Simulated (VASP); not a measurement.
# MgTl (Pm-3m) in VASP: single point with r2SCAN

Aim: the single point of MgTl with r2SCAN.

Everything below comes from runs of VASP 6.6.1. Logs are shortened: lines on timing, memory, paths and dates and some standing lists are left out, and cuts for length are marked.

## 1. The cell of the first run

It takes space group Pm-3m (No. 221, cubic). The conventional cell has a = 3.628 Å, b = 3.628 Å, c = 3.628 Å, α = 90.00°, β = 90.00°, γ = 90.00°. Within 4.1 Å of Mg (site symmetry m-3m) lie 8 Tl at 3.14 Å and 6 Mg at 3.63 Å. Tl (site symmetry m-3m) has 8 Mg at 3.14 Å and 6 Tl at 3.63 Å within 4.1 Å.

## 2. Single point, r2SCAN

File POSCAR:

```
MgTl
1.0
    3.6280000000      0.0000000000      0.0000000000
    0.0000000000      3.6280000000      0.0000000000
    0.0000000000      0.0000000000      3.6280000000
Mg Tl
1 1
Direct
    0.0000000000      0.0000000000      0.0000000000
    0.5000000000      0.5000000000      0.5000000000
```

File INCAR.step1:

```
PREC = Accurate ; ENCUT = 520
ISMEAR = -1 ; SIGMA = 0.1
LREAL = False ; LASPH = True
NELM = 60 ; NBANDS = 14
GGA = PE ; ALGO = Normal
EDIFF = 1E-4 ; LWAVE = True
LCHARG = False
```

File INCAR.step2:

```
PREC = Accurate ; ENCUT = 520
EDIFF = 1E-6 ; ISMEAR = -1
SIGMA = 0.1 ; LREAL = False
LASPH = True ; NELM = 60
ALGO = Normal ; ISIF = 2
LWAVE = False ; LCHARG = True
METAGGA = R2SCAN ; LMIXTAU = True
LELF = True ; LVHAR = True
NBANDS = 14 ; ISTART = 1
```

File KPOINTS:

```
Automatic mesh
0
Gamma
  4 4 4
```

Potentials or basis: VASP PAW PBE potentials, release 64 (Mg, Tl_d).

Command:

```console
$ cat potpaw_PBE.64/Mg/POTCAR potpaw_PBE.64/Tl_d/POTCAR > POTCAR
$ cp INCAR.step1 INCAR
$ mpirun -np 1 vasp_std > vasp.out
$ cp INCAR.step2 INCAR
$ mpirun -np 1 vasp_std > vasp.out
```

OUTCAR:

```text
PREC = Accurate
   ENCUT = 520
   EDIFF = 1E-6
   ISMEAR = -1
   LREAL = False
   LASPH = True
   NELM = 60
   ISIF = 2
   METAGGA = R2SCAN
   ISTART = 1

 ion  position               nearest neighbor table
   1  0.000  0.000  0.000-   2 3.14   2 3.14   2 3.14   2 3.14   2 3.14   2 3.14   2 3.14   2 3.14

   2  0.500  0.500  0.500-   1 3.14   1 3.14   1 3.14   1 3.14   1 3.14   1 3.14   1 3.14   1 3.14

  LATTYP: Found a simple cubic cell.
 ALAT       =     3.6280000000

  Lattice vectors:

 A1 = (   3.6280000000,   0.0000000000,   0.0000000000)
 A2 = (   0.0000000000,   3.6280000000,   0.0000000000)
 A3 = (   0.0000000000,   0.0000000000,   3.6280000000)

Analysis of symmetry for initial positions (statically):
=====================================================================
 Subroutine PRICEL returns:
 Original cell was already a primitive cell.

 Routine SETGRP: Setting up the symmetry group for a
 simple cubic supercell.

 Subroutine GETGRP returns: Found 48 space group operations
 (whereof 48 operations were pure point group operations)
 out of a pool of 48 trial point group operations.

The static configuration has the point symmetry O_h .

Analysis of symmetry for dynamics (positions and initial velocities):
=====================================================================
 Subroutine PRICEL returns:
 Original cell was already a primitive cell.

 Routine SETGRP: Setting up the symmetry group for a
 simple cubic supercell.

 Subroutine GETGRP returns: Found 48 space group operations
 (whereof 48 operations were pure point group operations)
 out of a pool of 48 trial point group operations.

The dynamic configuration has the point symmetry O_h .

 Subroutine INISYM returns: Found 48 space group operations
 (whereof 48 operations are pure point group operations),
 and found     1 'primitive' translations

----------------------------------------------------------------------------------------

                                     Primitive cell

  volume of cell :      47.7531

  direct lattice vectors                    reciprocal lattice vectors
     3.628000000  0.000000000  0.000000000     0.275633958  0.000000000  0.000000000
     0.000000000  3.628000000  0.000000000     0.000000000  0.275633958  0.000000000
     0.000000000  0.000000000  3.628000000     0.000000000  0.000000000  0.275633958

  length of vectors
     3.628000000  3.628000000  3.628000000     0.275633958  0.275633958  0.275633958
[... 74 lines left out ...]
   POTIM  = 0.5000    time-step for ionic-motion
   TEBEG  =    0.0;   TEEND  =   0.0 temperature during run
   PSTRESS=    0.0 pullay stress
   NELECT =      15.0000    total number of electrons
   NUPDOWN=      -1.0000    fix difference up-down
   EMIN   =  10.00;   EMAX   =-10.00  energy-range for DOS
   EFERMI =   0.00;   METHOD = LEGACY
   ISMEAR =    -1;   SIGMA  =   0.10  broadening in eV -4-tet -1-fermi 0-gaus
   EFERMI_NEDOS =   21; number of points for ismear=-14 and -15
   IALGO  =     38    algorithm
   IMIX   =      4    mixing-type and parameters
     AMIX     =   0.40;   BMIX     =  1.00
     AMIX_MAG =   1.60;   BMIX_MAG =  1.00
  volume/ion in A,a.u.               =      23.88       161.13
  Fermi-wavevector in a.u.,A,eV,Ry     =   1.112853  2.102988 16.850037  1.238443
  Thomas-Fermi vector in A             =   2.249432
   LORBIT       =      0    0 simple, 1 ext, 2 COOP (PROOUT), +10 PAW based schemes
   METAGGA = R2SCAN    functional components
   LHFCALC =     F    Hartree Fock is set to
   AEXX    =    0.0000 exact exchange contribution
   IVDW    =     0    specifies the selected vdW correction
   LEPSILON=     F    determine dielectric tensor
   LRPA    =     F    only Hartree local field effects (RPA)
 non-spin polarized calculation
  energy-cutoff  :      520.00
  volume of cell :       47.75
 maximum number of plane-waves:      1328
 NGX is ok and might be reduce to    28
   NGX = 13   NGY = 13   NGZ = 13

 number of electron      14.9999994 magnetization

 Free energy of the ion-electron system (eV)
  ---------------------------------------------------
  ext. energy  EPLUGINS =         0.00000000
  ---------------------------------------------------
  free energy    TOTEN  =       -57.19573472 eV

  energy without entropy =      -57.14971338  energy(sigma->0) =      -57.17272405

 E-fermi :   5.4927     XC(G=0): -10.5341

 val. band max:        5.4658985519   @ k =   0.2500   0.2500   0.2500
 cond. band min:       5.5467772533   @ k =   0.5000   0.5000   0.0000
 fundamental gap:      0.0808787014
 Fermi energy:         5.4926754266

 k-point     1 :       0.0000    0.0000    0.0000
  band No.  band energies     occupation
      1      -6.7468      2.00000
      2      -6.7468      2.00000
      3      -6.3697      2.00000
      4      -6.3697      2.00000
      5      -6.3697      2.00000
      6      -4.5870      2.00000
      7       8.1708      0.00000
      8       8.1708      0.00000
      9       8.1708      0.00000
     10       9.6555      0.00000
     11      11.1508      0.00000
     12      11.1508      0.00000
     13      20.3218      0.00000
     14      20.3218      0.00000
[... 139 lines left out ...]
      1      -6.7085      2.00000
      2      -6.7085      2.00000
      3      -6.7085      2.00000
      4      -6.1574      2.00000
      5      -6.1574      2.00000
      6       1.8451      2.00000
      7       5.2663      1.81174
      8       5.2663      1.81174
      9       5.2663      1.81174
     10       7.7846      0.00000
     11       7.7846      0.00000
     12       7.7846      0.00000
     13       8.4030      0.00000
     14      26.3845      0.00000

------------------------ aborting loop because EDIFF is reached ----------------------------------------

  FORCE on cell =-STRESS in cart. coord.  units (eV):
  Direction    XX          YY          ZZ          XY          YZ          ZX
  --------------------------------------------------------------------------------------
  -------------------------------------------------------------------------------------
  Total        0.2042111      0.2042111      0.2042111      0.0000000     -0.0000000      0.0000000
  in kB        6.8515394      6.8515394      6.8515394      0.0000000     -0.0000000      0.0000000
  external PRESSURE =       6.8515394 kB  Pullay stress =       0.0000000 kB

 VOLUME and BASIS-vectors are now :
 -----------------------------------------------------------------------------
  energy-cutoff  :      520.00
  volume of cell :       47.75
      direct lattice vectors                 reciprocal lattice vectors
     3.628000000  0.000000000  0.000000000     0.275633958  0.000000000  0.000000000
     0.000000000  3.628000000  0.000000000     0.000000000  0.275633958  0.000000000
     0.000000000  0.000000000  3.628000000     0.000000000  0.000000000  0.275633958

 POSITION                                       TOTAL-FORCE (eV/Angst)
 -----------------------------------------------------------------------------------
      0.00000      0.00000      0.00000         0.000000      0.000000      0.000000
      1.81400      1.81400      1.81400         0.000000      0.000000      0.000000
 -----------------------------------------------------------------------------------
    total drift:                                0.000000      0.000000      0.000000

  FREE ENERGIE OF THE ION-ELECTRON SYSTEM (eV)
  ---------------------------------------------------
  free  energy   TOTEN  =       -57.1957347173 eV

  energy  without entropy=      -57.1497133778  energy(sigma->0) =      -57.17272405
```

OSZICAR.step1:

```text
N       E                     dE             d eps       ncg     rms          rms(c)
DAV:   1     0.554039328624E+02    0.55404E+02   -0.70576E+03   296   0.895E+02
DAV:   2    -0.267477985023E+01   -0.58079E+02   -0.55251E+02   310   0.191E+02
DAV:   3    -0.370282960285E+01   -0.10280E+01   -0.10264E+01   358   0.227E+01
DAV:   4    -0.370837830410E+01   -0.55487E-02   -0.55486E-02   334   0.184E+00
DAV:   5    -0.370845384248E+01   -0.75538E-04   -0.75537E-04   358   0.205E-01    0.276E+00
DAV:   6    -0.365264024512E+01    0.55814E-01   -0.60709E-02   340   0.209E+00    0.192E+00
DAV:   7    -0.363221069003E+01    0.20430E-01   -0.29946E-02   316   0.146E+00    0.705E-01
DAV:   8    -0.363117645404E+01    0.10342E-02   -0.24375E-03   340   0.335E-01    0.519E-02
DAV:   9    -0.363114447820E+01    0.31976E-04   -0.15839E-04   318   0.792E-02
   1 F= -.36311445E+01 E0= -.36079154E+01  d E =-.464583E-01
```

It took 62 s on 1 thread of Intel Xeon 8259CL, shared host; peak memory 0.16 GiB.

Results:

* Free energy: -57.1957 eV
* Pressure: 0.7 GPa
* Band gap on the k mesh: zero (an odd number of electrons rules out a gap without spin polarisation)

Caveat: the k points lie up to 0.43 Å⁻¹ apart, too coarse for converged energies and pressures of a metal; the PAW data sets were made with another functional, which shifts forces and pressure a little; spin-orbit coupling is left out, which moves the levels of the heavy elements.
